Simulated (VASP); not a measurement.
# SiO2 (P4_2/mnm) in VASP: a series of runs

Aim: see how the results for SiO2 move with the level of theory and the settings. Levels: PBE-based global hybrid with 20 % exact exchange, PBE-based global hybrid with 35 % exact exchange. Tasks: single point.

All numbers are computed with VASP 6.6.1; they aren't measurements. Logs are shortened: lines on timing, memory, paths and dates and some standing lists are left out, and cuts for length are marked.

**1. The cell of the first run**

The structure is tetragonal, space group P4_2/mnm (No. 136). The conventional cell has a = 4.177 Å, b = 4.177 Å, c = 2.665 Å, α = 90.00°, β = 90.00°, γ = 90.00°. Within 2.3 Å of Si (site symmetry mmm) lie 6 O at 1.76 to 1.81 Å. O (site symmetry m2m) has 3 Si at 1.76 to 1.81 Å and 1 O at 2.29 Å within 2.3 Å.

**2. Single point, PBE-based global hybrid with 20 % exact exchange**

File POSCAR:

```
SiO2
1.0
    4.1773000000      0.0000000000      0.0000000000
    0.0000000000      4.1773000000      0.0000000000
    0.0000000000      0.0000000000      2.6652000000
Si O
2 4
Direct
    0.0000000000      0.0000000000      0.0000000000
    0.5000000000      0.5000000000      0.5000000000
    0.3059000000      0.3059000000      0.0000000000
    0.1941000000      0.8059000000      0.5000000000
    0.6941000000      0.6941000000      0.0000000000
    0.8059000000      0.1941000000      0.5000000000
```

File INCAR.step1:

```
SYSTEM = SiO2
PREC = Accurate ; ENCUT = 520
EDIFF = 1E-5 ; ISMEAR = 0
SIGMA = 0.01 ; LREAL = .FALSE.
LASPH = .TRUE. ; NELM = 80
ALGO = Normal ; ISIF = 2
LWAVE = .TRUE. ; LCHARG = .FALSE.
NBANDS = 25 ; GGA = PE
LUSENCCL = .FALSE.
```

File INCAR.step2:

```
SYSTEM = SiO2
PREC = Accurate ; ENCUT = 520
EDIFF = 1E-6 ; ISMEAR = 0
SIGMA = 0.01 ; LREAL = .FALSE.
LASPH = .TRUE. ; NELM = 80
ALGO = Normal ; ISIF = 2
LWAVE = .FALSE. ; LCHARG = .FALSE.
GGA = PE ; LHFCALC = .TRUE.
AEXX = 0.2 ; PRECFOCK = Fast
NBANDS = 25 ; ISTART = 1
LUSENCCL = .FALSE.
```

File KPOINTS:

```
regular mesh
0
G
  4 4 6
  0 0 0
```

Potentials or basis: VASP PAW PBE potentials, release 64 (Si, O).

On the command line:

```bash
> cat potpaw_PBE.64/Si/POTCAR potpaw_PBE.64/O/POTCAR > POTCAR
> cp INCAR.step1 INCAR
> mpirun -np 1 vasp_std > vasp.out
> cp INCAR.step2 INCAR
> mpirun -np 1 vasp_std > vasp.out
```

OUTCAR:

```text
SYSTEM = SiO2
   PREC = Accurate
   ENCUT = 520
   EDIFF = 1E-6
   ISMEAR = 0
   LREAL = .FALSE.
   LASPH = .TRUE.
   NELM = 80
   ISIF = 2
   GGA = PE
   LHFCALC = .TRUE.
   AEXX = 0.2
   PRECFOCK = Fast
   ISTART = 1

 ion  position               nearest neighbor table
   1  0.000  0.000  0.000-   4 1.76   6 1.76   4 1.76   6 1.76   5 1.81   3 1.81
   2  0.500  0.500  0.500-   3 1.76   5 1.76   3 1.76   5 1.76   4 1.81   6 1.81
   3  0.306  0.306  0.000-   2 1.76   2 1.76   1 1.81
   4  0.194  0.806  0.500-   1 1.76   1 1.76   2 1.81
   5  0.694  0.694  0.000-   2 1.76   2 1.76   1 1.81
   6  0.806  0.194  0.500-   1 1.76   1 1.76   2 1.81

  LATTYP: Found a simple tetragonal cell.
 ALAT       =     4.1773000000
 C/A-ratio  =     0.6380197735

  Lattice vectors:

 A1 = (   4.1773000000,   0.0000000000,   0.0000000000)
 A2 = (   0.0000000000,   4.1773000000,   0.0000000000)
 A3 = (   0.0000000000,   0.0000000000,   2.6652000000)

Analysis of symmetry for initial positions (statically):
=====================================================================
 Subroutine PRICEL returns:
 Original cell was already a primitive cell.

 Routine SETGRP: Setting up the symmetry group for a
 simple tetragonal supercell.

 Subroutine GETGRP returns: Found 16 space group operations
 (whereof  8 operations were pure point group operations)
 out of a pool of 16 trial point group operations.

The static configuration has the point symmetry D_2h.
 The point group associated with its full space group is D_4h.

Analysis of symmetry for dynamics (positions and initial velocities):
=====================================================================
 Subroutine PRICEL returns:
 Original cell was already a primitive cell.

 Routine SETGRP: Setting up the symmetry group for a
 simple tetragonal supercell.

 Subroutine GETGRP returns: Found 16 space group operations
 (whereof  8 operations were pure point group operations)
 out of a pool of 16 trial point group operations.

The dynamic configuration has the point symmetry D_2h.
 The point group associated with its full space group is D_4h.

 Subroutine INISYM returns: Found 16 space group operations
 (whereof  8 operations are pure point group operations),
 and found     1 'primitive' translations

----------------------------------------------------------------------------------------

                                     Primitive cell

  volume of cell :      46.5073

  direct lattice vectors                    reciprocal lattice vectors
     4.177300000  0.000000000  0.000000000     0.239389079  0.000000000  0.000000000
     0.000000000  4.177300000  0.000000000     0.000000000  0.239389079  0.000000000
     0.000000000  0.000000000  2.665200000     0.000000000  0.000000000  0.375206363

  length of vectors
     4.177300000  4.177300000  2.665200000     0.239389079  0.239389079  0.375206363

  position of ions in fractional coordinates (direct lattice)
     0.000000000  0.000000000  0.000000000
     0.500000000  0.500000000  0.500000000
     0.305900000  0.305900000  0.000000000
     0.194100000  0.805900000  0.500000000
     0.694100000  0.694100000  0.000000000
     0.805900000  0.194100000  0.500000000

  ion indices of the primitive-cell ions
   primitive index   ion index
                 1           1
                 2           2
                 3           3
                 4           4
                 5           5
                 6           6

----------------------------------------------------------------------------------------

 KPOINTS: regular mesh

Automatic generation of k-mesh.
 Grid dimensions read from file:
 generate k-points for:    4    4    6

 Generating k-lattice:

  Cartesian coordinates                     Fractional coordinates (reciprocal lattice)
     0.059847270  0.000000000  0.000000000     0.250000000  0.000000000  0.000000000
     0.000000000  0.059847270  0.000000000     0.000000000  0.250000000  0.000000000
     0.000000000  0.000000000  0.062534394     0.000000000  0.000000000  0.166666667

  Length of vectors
     0.059847270  0.059847270  0.062534394

  Shift w.r.t. Gamma in fractional coordinates (k-lattice)
     0.000000000  0.000000000  0.000000000

 Subroutine IBZKPT returns following result:
 ===========================================

 Found     24 irreducible k-points:

 Following reciprocal coordinates:
            Coordinates               Weight
  0.000000  0.000000  0.000000      1.000000
  0.250000  0.000000  0.000000      4.000000
  0.500000  0.000000  0.000000      2.000000
  0.250000  0.250000  0.000000      4.000000
  0.500000  0.250000  0.000000      4.000000
  0.500000  0.500000  0.000000      1.000000
[... 16 lines left out ...]
  0.500000  0.250000  0.500000      4.000000
  0.500000  0.500000  0.500000      1.000000
   k-points           NKPTS =     24   k-points in BZ     NKDIM =     96   number of bands    NBANDS=     25
   number of dos      NEDOS =    301   number of ions     NIONS =      6
   total plane-waves  NPLWV =  20480
   dimension x,y,z NGX =    32 NGY =   32 NGZ =   20
   dimension x,y,z NGXF=    64 NGYF=   64 NGZF=   40
   ions per type =               2   4
   NGX,Y,Z   is equivalent  to a cutoff of  12.74, 12.74, 12.48 a.u.
   NGXF,Y,Z  is equivalent  to a cutoff of  25.47, 25.47, 24.95 a.u.
 SYSTEM =  SiO2
   PREC   = accura    normal or accurate (medium, high low for compatibility)
   ISTART =      1    job   : 0-new  1-cont  2-samecut
   ICHARG =      0    charge: 1-file 2-atom 10-const
   ISPIN  =      1    spin polarized calculation?
   LNONCOLLINEAR =      F non collinear calculations
   LSORBIT =      F    spin-orbit coupling
   LASPH  =      T    aspherical Exc in radial PAW
   ENCUT  =  520.0 eV  38.22 Ry    6.18 a.u.   7.77  7.77  4.96*2*pi/ulx,y,z
   NELM   =     80;   NELMIN=  2; NELMDL=  0     # of ELM steps
   EDIFF  = 0.1E-05   stopping-criterion for ELM
   LREAL  =      F    real-space projection
   EDIFFG = 0.1E-04   stopping-criterion for IOM
   NSW    =      0    number of steps for IOM
   IBRION =     -1    ionic relax: 0-MD 1-quasi-New 2-CG
   NFREE  =      0    steps in history (QN), initial steepest desc. (CG)
   ISIF   =      2    stress and relaxation
   ISYM   =      3    0-nonsym 1-usesym 2-fastsym
   POTIM  = 0.5000    time-step for ionic-motion
   TEBEG  =    0.0;   TEEND  =   0.0 temperature during run
   PSTRESS=    0.0 pullay stress
   NELECT =      32.0000    total number of electrons
   NUPDOWN=      -1.0000    fix difference up-down
   EMIN   =  10.00;   EMAX   =-10.00  energy-range for DOS
   EFERMI =   0.00;   METHOD = LEGACY
   ISMEAR =     0;   SIGMA  =   0.01  broadening in eV -4-tet -1-fermi 0-gaus
   EFERMI_NEDOS =   21; number of points for ismear=-14 and -15
   IALGO  =     38    algorithm
   IMIX   =      1    mixing-type and parameters
     AMIX     =   0.40;   BMIX     =  1.00
     AMIX_MAG =   1.60;   BMIX_MAG =  1.00
  volume/ion in A,a.u.               =       7.75        52.31
  Fermi-wavevector in a.u.,A,eV,Ry     =   1.445277  2.731178 28.420200  2.088826
  Thomas-Fermi vector in A             =   2.563477
   LORBIT       =      0    0 simple, 1 ext, 2 COOP (PROOUT), +10 PAW based schemes
   GGA     = PE    functional components
   LHFCALC =     T    Hartree Fock is set to
   PRECFOCK=fast      Normal, Fast or Accurate (Low or Medium for compatibility)
   ENCUT4O =  -1.0   cutoff for four orbital integrals eV
   NKREDX  =     1    reduce k-point grid by
   NKREDY  =     1    reduce k-point grid by
   NKREDZ  =     1    reduce k-point grid by
   AEXX    =    0.2000 exact exchange contribution
   HFSCREEN=    0.0000 screening length (either q_TF or 0.3 A-1)
   HFSCREENC=   0.0000 screening length for correlation (either q_TF or 0.3 A-1)
   ENCUTFOCK=  -1.0 apply spherical cutoff to Coloumb kernel
   IVDW    =     0    specifies the selected vdW correction
   LEPSILON=     F    determine dielectric tensor
   LRPA    =     F    only Hartree local field effects (RPA)
 non-spin polarized calculation
 Gauss-broadening in eV      SIGMA  =   0.01
  energy-cutoff  :      520.00
  volume of cell :       46.51
 maximum number of plane-waves:      1270
 NGX is ok and might be reduce to    32
  NGX = 18; NGY = 18; NGZ = 12

 number of electron      31.9999975 magnetization

 Free energy of the ion-electron system (eV)
  ---------------------------------------------------
  ext. energy  EPLUGINS =         0.00000000
  ---------------------------------------------------
  free energy    TOTEN  =       -57.65017760 eV

  energy without entropy =      -57.65017760  energy(sigma->0) =      -57.65017760

 E-fermi :   6.8840     XC(G=0): -10.1635

 val. band max:        6.8276675469   @ k =   0.0000   0.0000   0.0000
 cond. band min:      14.7584524687   @ k =   0.0000   0.0000   0.0000
 fundamental gap:      7.9307849218
 Fermi energy:         6.8840432974

 k-point     1 :       0.0000    0.0000    0.0000
  band No.  band energies     occupation
      1     -17.0995      2.00000
      2     -13.3151      2.00000
      3     -13.3151      2.00000
      4     -13.0356      2.00000
      5      -4.5158      2.00000
      6       0.1569      2.00000
[... 17 lines left out ...]
     24      23.8606      0.00000
     25      25.2957      0.00000

 k-point     2 :       0.2500    0.0000    0.0000
  band No.  band energies     occupation
      1     -16.7586      2.00000
      2     -14.4485      2.00000
      3     -13.1473      2.00000
      4     -12.6000      2.00000
      5      -4.0544      2.00000
      6      -1.1948      2.00000
[... 17 lines left out ...]
     24      22.9903      0.00000
     25      24.8429      0.00000

 k-point     3 :       0.5000    0.0000    0.0000
  band No.  band energies     occupation
      1     -15.7987      2.00000
      2     -15.7987      2.00000
      3     -12.7721      2.00000
      4     -12.7721      2.00000
      5      -2.8662      2.00000
      6      -2.8662      2.00000
[... 552 lines left out ...]
 k-point    23 :       0.5000    0.2500    0.5000
  band No.  band energies     occupation
      1     -13.9676      2.00000
      2     -13.9676      2.00000
      3     -12.7325      2.00000
      4     -12.7325      2.00000
      5      -3.8496      2.00000
      6      -3.8496      2.00000
[... 17 lines left out ...]
     24      22.9264      0.00000
     25      25.0513      0.00000

 k-point    24 :       0.5000    0.5000    0.5000
  band No.  band energies     occupation
      1     -13.9279      2.00000
      2     -13.9279      2.00000
      3     -12.7037      2.00000
      4     -12.7037      2.00000
      5      -4.3831      2.00000
      6      -4.3831      2.00000
[... 17 lines left out ...]
     24      23.2450      0.00000
     25      25.4120      0.00000

------------------------ aborting loop because EDIFF is reached ----------------------------------------

  FORCE on cell =-STRESS in cart. coord.  units (eV):
  Direction    XX          YY          ZZ          XY          YZ          ZX
  --------------------------------------------------------------------------------------
  -------------------------------------------------------------------------------------
  Total        0.5086089      0.5086089      0.6416389      0.0000000      0.0000000      0.0000000
  in kB       17.5215862     17.5215862     22.1044707      0.0000000      0.0000000      0.0000000
  external PRESSURE =      19.0492144 kB  Pullay stress =       0.0000000 kB

 VOLUME and BASIS-vectors are now :
 -----------------------------------------------------------------------------
  energy-cutoff  :      520.00
  volume of cell :       46.51
      direct lattice vectors                 reciprocal lattice vectors
     4.177300000  0.000000000  0.000000000     0.239389079  0.000000000  0.000000000
     0.000000000  4.177300000  0.000000000     0.000000000  0.239389079  0.000000000
     0.000000000  0.000000000  2.665200000     0.000000000  0.000000000  0.375206363

 POSITION                                       TOTAL-FORCE (eV/Angst)
 -----------------------------------------------------------------------------------
      0.00000      0.00000      0.00000         0.000000      0.000000      0.000000
      2.08865      2.08865      1.33260         0.000000      0.000000      0.000000
      1.27784      1.27784      0.00000         0.012480      0.012480      0.000000
      0.81081      3.36649      1.33260        -0.012480      0.012480      0.000000
      2.89946      2.89946      0.00000        -0.012480     -0.012480     -0.000000
      3.36649      0.81081      1.33260         0.012480     -0.012480     -0.000000
 -----------------------------------------------------------------------------------
    total drift:                               -0.000001     -0.000002     -0.000000

  FREE ENERGIE OF THE ION-ELECTRON SYSTEM (eV)
  ---------------------------------------------------
  free  energy   TOTEN  =       -57.6501775982 eV

  energy  without entropy=      -57.6501775982  energy(sigma->0) =      -57.65017760
```

Run time: 56 min. Hardware: 1 × NVIDIA H100 80GB with 1 thread of AMD EPYC 7R13 (Zen 3), shared host; peak memory 1.3 GiB.

Results:

- Free energy: -57.6502 eV
- Pressure: 1.9 GPa
- Largest force: 0.018 eV/Å
- Band gap on the k mesh: 7.93 eV

Forces on the atoms (eV/Å):
```
Si   0.000  0.000  0.000
Si   0.000  0.000  0.000
O    0.012  0.012  0.000
O   -0.012  0.012  0.000
O   -0.012 -0.012  0.000
O    0.012 -0.012  0.000
```

Caveat: the PAW data sets were made with another functional, which shifts forces and pressure a little.

**3. Single point, PBE-based global hybrid with 35 % exact exchange**

POSCAR is that of step 2.

File INCAR.step1:

```
SYSTEM = SiO2
PREC     = Accurate       ! precision mode
ENCUT    = 520            ! plane-wave cutoff, eV
EDIFF    = 1E-5           ! SCF threshold, eV
ISMEAR   = 0              ! smearing method
SIGMA    = 0.01           ! smearing width, eV
LREAL    = .FALSE.        ! projectors in reciprocal space
LASPH    = .TRUE.         ! aspherical terms in the spheres
NELM     = 100            ! most SCF steps
ALGO     = Normal         ! electronic algorithm
ISIF     = 2              ! what is computed and relaxed
LWAVE    = .TRUE.         ! write WAVECAR
LCHARG   = .FALSE.        ! write CHGCAR
GGA      = PE             ! functional
NBANDS   = 25             ! bands
LUSENCCL = .FALSE.
```

File INCAR.step2:

```
SYSTEM = SiO2
PREC     = Accurate       ! precision mode
ENCUT    = 520            ! plane-wave cutoff, eV
EDIFF    = 1E-6           ! SCF threshold, eV
ISMEAR   = 0              ! smearing method
SIGMA    = 0.01           ! smearing width, eV
LREAL    = .FALSE.        ! projectors in reciprocal space
LASPH    = .TRUE.         ! aspherical terms in the spheres
NELM     = 100            ! most SCF steps
ALGO     = Normal         ! electronic algorithm
ISIF     = 2              ! what is computed and relaxed
LWAVE    = .FALSE.        ! write WAVECAR
LCHARG   = .FALSE.        ! write CHGCAR
GGA      = PE             ! functional
LHFCALC  = .TRUE.         ! exact exchange
AEXX     = 0.35           ! exact-exchange fraction
PRECFOCK = Fast         
ISTART   = 1            
NBANDS   = 25             ! bands
LUSENCCL = .FALSE.
```

KPOINTS is that of step 2.

Potentials or basis: VASP PAW PBE potentials, release 64 (Si, O).

On the command line:

```bash
> cat potpaw_PBE.64/Si/POTCAR potpaw_PBE.64/O/POTCAR > POTCAR
> cp INCAR.step1 INCAR
> mpirun -np 1 vasp_std > vasp.out
> cp INCAR.step2 INCAR
> mpirun -np 1 vasp_std > vasp.out
```

Wall time 61 min (1 × NVIDIA H100 80GB with 1 thread of AMD EPYC 7R13 (Zen 3), shared host); peak memory 1.3 GiB.

The run converged. Its results:

- Free energy: -66.3029 eV
- Pressure: -4.9 GPa
- Largest force: 0.101 eV/Å
- Band gap on the k mesh: 9.70 eV

Forces in eV/Å, atoms in the order of the input:
```
Si   0.000  0.000  0.000
Si   0.000  0.000  0.000
O    0.072  0.072  0.000
O   -0.072  0.072  0.000
O   -0.072 -0.072  0.000
O    0.072 -0.072  0.000
```

Stress tensor (GPa, compression positive):
```
-4.66  0.00  0.00
 0.00 -4.66  0.00
 0.00  0.00 -5.41
```

Levels at points of the mesh, in eV from the valence-band top:
| k point | band 13 | band 14 | band 15 | band 16 | band 17 | band 18 | band 19 | band 20 |
| --- | --- | --- | --- | --- | --- | --- | --- | --- |
| (0.00, 0.00, 0.00) | -2.38 | -0.80 | -0.80 | 0.00 | 9.70 | 10.69 | 12.58 | 12.58 |
| (0.50, 0.00, 0.00) | -2.56 | -2.56 | -1.09 | -1.09 | 11.96 | 11.96 | 13.20 | 13.20 |
| (0.50, 0.50, 0.00) | -2.75 | -2.75 | -2.50 | -2.50 | 11.64 | 11.64 | 14.31 | 14.31 |
| (0.00, 0.00, 0.50) | -3.35 | -3.35 | -2.92 | -2.92 | 13.47 | 13.47 | 17.05 | 17.05 |
| (0.50, 0.00, 0.50) | -2.28 | -2.28 | -1.90 | -1.90 | 13.04 | 13.04 | 14.09 | 14.09 |
| (0.50, 0.50, 0.50) | -1.83 | -1.83 | -1.72 | -1.72 | 11.33 | 11.33 | 15.18 | 15.18 |

Caveat: the cell stands under tension; the PAW data sets were made with another functional, which shifts forces and pressure a little.
